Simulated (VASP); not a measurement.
# CdBrCl in VASP: single point with LDA

Aim: the single point of CdBrCl with LDA.

Program: VASP 6.6.1. These are calculated values, not measurements. Logs are shortened: lines on timing, memory, paths and dates and some standing lists are left out, and cuts for length are marked.

### 1 The cell of the first run

The cell holds a slab with vacuum, 3 atoms: a = 4.208 Å, b = 4.091 Å, c = 29.704 Å, α = 90.00°, β = 90.00°, γ = 89.92°.

### 2 Single point, LDA

Contents of INCAR:

```
PREC = Accurate
ENCUT = 520
EDIFF = 1E-6
ISMEAR = 0
SIGMA = 0.01
LREAL = False
LASPH = True
NELM = 100
ALGO = Normal
ISIF = 2
LWAVE = False
LCHARG = False
LDIPOL = True
IDIPOL = 3
DIPOL = 0.5 0.5 0.317
NBANDS = 20
```

Contents of KPOINTS:

```
Automatic mesh
0
Gamma
  6 7 1
```

Contents of POSCAR:

```
CdBrCl
1.0
    4.2083203209     -0.0005963289      0.0000000000
    0.0061053958      4.0908342527      0.0000000000
    0.0000000000      0.0000000000     29.7041433224
Cd Br Cl
1 1 1
Direct
    0.0054683780      0.5045095764      0.3153114994
    0.5054306789      0.5038175196      0.3691364087
    0.0052748631      0.0044258139      0.2660431763
```

Potentials or basis: VASP PAW LDA potentials, release 64 (Cd, Br, Cl).

Launch:

```console
> cat potpaw_LDA.64/Cd/POTCAR potpaw_LDA.64/Br/POTCAR potpaw_LDA.64/Cl/POTCAR > POTCAR
> mpirun -np 1 vasp_std > vasp.out
```

OUTCAR:

```text
PREC = Accurate
   ENCUT = 520
   EDIFF = 1E-6
   ISMEAR = 0
   LREAL = False
   LASPH = True
   NELM = 100
   ISIF = 2

 ion  position               nearest neighbor table
   1  0.005  0.505  0.315-   3 2.51   3 2.52   2 2.64   2 2.64
   2  0.505  0.504  0.369-   1 2.64   1 2.64
   3  0.005  0.004  0.266-   1 2.51   1 2.52

  LATTYP: Found a simple monoclinic cell.
 ALAT       =     4.0908388087
 B/A-ratio  =     7.2611375591
 C/A-ratio  =     1.0287182067
 COS(beta)  =    -0.0013507535

  Lattice vectors:

 A1 = (   0.0061053958,   4.0908342527,   0.0000000000)
 A2 = (   0.0000000000,   0.0000000000, -29.7041433224)
 A3 = (  -4.2083203209,   0.0005963289,   0.0000000000)

Analysis of symmetry for initial positions (statically):
=====================================================================
 Subroutine PRICEL returns:
 Original cell was already a primitive cell.

 Routine SETGRP: Setting up the symmetry group for a
 simple monoclinic supercell.

 Subroutine GETGRP returns: Found  1 space group operations
 (whereof  1 operations were pure point group operations)
 out of a pool of  4 trial point group operations.

The static configuration has the point symmetry C_1 .

Analysis of symmetry for dynamics (positions and initial velocities):
=====================================================================
 Subroutine PRICEL returns:
 Original cell was already a primitive cell.

 Routine SETGRP: Setting up the symmetry group for a
 simple monoclinic supercell.

 Subroutine GETGRP returns: Found  1 space group operations
 (whereof  1 operations were pure point group operations)
 out of a pool of  4 trial point group operations.

The dynamic configuration has the point symmetry C_1 .

 Subroutine INISYM returns: Found  1 space group operations
 (whereof  1 operations are pure point group operations),
 and found     1 'primitive' translations

----------------------------------------------------------------------------------------

                                     Primitive cell

  volume of cell :     511.3730

  direct lattice vectors                    reciprocal lattice vectors
     4.208320321 -0.000596329  0.000000000     0.237624447 -0.000354644  0.000000000
     0.006105396  4.090834253  0.000000000     0.000034639  0.244448865  0.000000000
     0.000000000  0.000000000 29.704143322     0.000000000  0.000000000  0.033665337

  length of vectors
[... 82 lines left out ...]
   LREAL  =      F    real-space projection
   EDIFFG = 0.1E-04   stopping-criterion for IOM
   NSW    =      0    number of steps for IOM
   IBRION =     -1    ionic relax: 0-MD 1-quasi-New 2-CG
   NFREE  =      0    steps in history (QN), initial steepest desc. (CG)
   ISIF   =      2    stress and relaxation
   ISYM   =      2    0-nonsym 1-usesym 2-fastsym
   POTIM  = 0.5000    time-step for ionic-motion
   TEBEG  =    0.0;   TEEND  =   0.0 temperature during run
   PSTRESS=    0.0 pullay stress
   NELECT =      26.0000    total number of electrons
   NUPDOWN=      -1.0000    fix difference up-down
   EMIN   =  10.00;   EMAX   =-10.00  energy-range for DOS
   EFERMI =   0.00;   METHOD = LEGACY
   ISMEAR =     0;   SIGMA  =   0.01  broadening in eV -4-tet -1-fermi 0-gaus
   EFERMI_NEDOS =   21; number of points for ismear=-14 and -15
   IALGO  =     38    algorithm
   IMIX   =      4    mixing-type and parameters
     AMIX     =   0.40;   BMIX     =  1.00
     AMIX_MAG =   1.60;   BMIX_MAG =  1.00
  volume/ion in A,a.u.               =     170.46      1150.31
  Fermi-wavevector in a.u.,A,eV,Ry     =   0.606485  1.146090  5.004549  0.367824
  Thomas-Fermi vector in A             =   1.660596
   LORBIT       =      0    0 simple, 1 ext, 2 COOP (PROOUT), +10 PAW based schemes
   GGA     = CA    functional components
   LHFCALC =     F    Hartree Fock is set to
   AEXX    =    0.0000 exact exchange contribution
   IVDW    =     0    specifies the selected vdW correction
   LEPSILON=     F    determine dielectric tensor
   LRPA    =     F    only Hartree local field effects (RPA)
 non-spin polarized calculation
 Gauss-broadening in eV      SIGMA  =   0.01
  energy-cutoff  :      520.00
  volume of cell :      511.37
 maximum number of plane-waves:     13852
   NGX = 15   NGY = 15   NGZ =111

 number of electron      25.9999999 magnetization

 dipolmoment           0.000000      0.000000     -0.022564 electrons x Angstroem

 Free energy of the ion-electron system (eV)
  ---------------------------------------------------
  ext. energy  EPLUGINS =         0.00000000
  ---------------------------------------------------
  free energy    TOTEN  =        -8.24595357 eV

  energy without entropy =       -8.24595357  energy(sigma->0) =       -8.24595357

 E-fermi :  -6.1780     XC(G=0):  -1.8884

 val. band max:       -6.2724119484   @ k =   0.5000  -0.0000   0.0000
 cond. band min:      -3.4791602643   @ k =   0.0000   0.0000   0.0000
 fundamental gap:      2.7932516841
 Fermi energy:        -6.1780476811

 k-point     1 :       0.0000    0.0000    0.0000
  band No.  band energies     occupation
      1     -19.7784      2.00000
      2     -19.5310      2.00000
      3     -13.3376      2.00000
      4     -13.2695      2.00000
      5     -13.0993      2.00000
      6     -13.0767      2.00000
[... 495 lines left out ...]
     19       2.5168      0.00000
     20       2.8183      0.00000

------------------------ aborting loop because EDIFF is reached ----------------------------------------

 vacuum level on the upper side and lower side of the slab       (xc-potential included)        -0.260        -0.034

  FORCE on cell =-STRESS in cart. coord.  units (eV):
  Direction    XX          YY          ZZ          XY          YZ          ZX
  --------------------------------------------------------------------------------------
  -------------------------------------------------------------------------------------
  Total       -1.7610686     -1.9021716     -1.4439386     -0.0024667      0.0022420     -0.0002487
  in kB       -5.5175852     -5.9596735     -4.5239886     -0.0077283      0.0070244     -0.0007792
  external PRESSURE =      -5.3337491 kB  Pullay stress =       0.0000000 kB

 VOLUME and BASIS-vectors are now :
 -----------------------------------------------------------------------------
  energy-cutoff  :      520.00
  volume of cell :      511.37
      direct lattice vectors                 reciprocal lattice vectors
     4.208320321 -0.000596329  0.000000000     0.237624447 -0.000354644  0.000000000
     0.006105396  4.090834253  0.000000000     0.000034639  0.244448865  0.000000000
     0.000000000  0.000000000 29.704143322     0.000000000  0.000000000  0.033665337

 POSITION                                       TOTAL-FORCE (eV/Angst)
 -----------------------------------------------------------------------------------
      0.02609      2.06386      9.36606        -0.001091     -0.000373     -0.002747
      2.13009      2.06073     10.96488         0.000344      0.000918     -0.466207
      0.02223      0.01810      7.90258         0.000747     -0.000545      0.468954
 -----------------------------------------------------------------------------------
    total drift:                               -0.000349      0.000396     -0.000025

  FREE ENERGIE OF THE ION-ELECTRON SYSTEM (eV)
  ---------------------------------------------------
  free  energy   TOTEN  =        -8.2459535716 eV

  energy  without entropy=       -8.2459535716  energy(sigma->0) =       -8.24595357

 vacuum level on the upper side and lower side of the slab         0.902         1.136
```

OSZICAR:

```text
N       E                     dE             d eps       ncg     rms          rms(c)
DAV:   1     0.230865826902E+03    0.23087E+03   -0.79191E+03   880   0.885E+02
DAV:   2     0.267708641727E+02   -0.20409E+03   -0.19716E+03  1276   0.196E+02
DAV:   3    -0.786694323416E+01   -0.34638E+02   -0.34507E+02  1040   0.922E+01
DAV:   4    -0.889486798219E+01   -0.10279E+01   -0.10272E+01  1108   0.176E+01
[... 12 lines left out ...]
DAV:  17    -0.824593887911E+01   -0.13061E-04   -0.71189E-07   992   0.311E-03    0.154E-03
DAV:  18    -0.824594968811E+01   -0.10809E-04   -0.79185E-07   932   0.268E-03    0.128E-03
DAV:  19    -0.824595199230E+01   -0.23042E-05   -0.66761E-08   936   0.140E-03    0.370E-04
DAV:  20    -0.824595331014E+01   -0.13178E-05   -0.10038E-07   936   0.106E-03    0.448E-04
DAV:  21    -0.824595357157E+01   -0.26143E-06   -0.50435E-09   928   0.842E-04
   1 F= -.82459536E+01 E0= -.82459536E+01  d E =-.285709E-42
```

stdout:

```text
POSCAR found type information on POSCAR CdBrCl
 POSCAR found :  3 types and       3 ions
 scaLAPACK will be used
 LDA part: xc-table for (Slater(with rela. corr.)+CA(PZ))
 , standard interpolation
 POSCAR, INCAR and KPOINTS ok, starting setup
 FFT: planning ... GRIDC
 FFT: planning ... GRID_SOFT
 FFT: planning ... GRID
 WAVECAR not read
 entering main loop
```

Wall time 2.5 min (1 thread of AMD EPYC 9R45 (Zen 5), shared host); peak memory 0.51 GiB.

What came out:

```yaml
Free_energy: -8.2460 eV
Largest_force: 0.469 eV/Å
Band_gap_on_the_k_mesh: 2.79 eV (least direct gap 2.88 eV)
```

Forces on the atoms (eV/Å):
```
Cd  -0.001  0.000 -0.003
Br   0.000  0.001 -0.466
Cl   0.001 -0.001  0.469
```
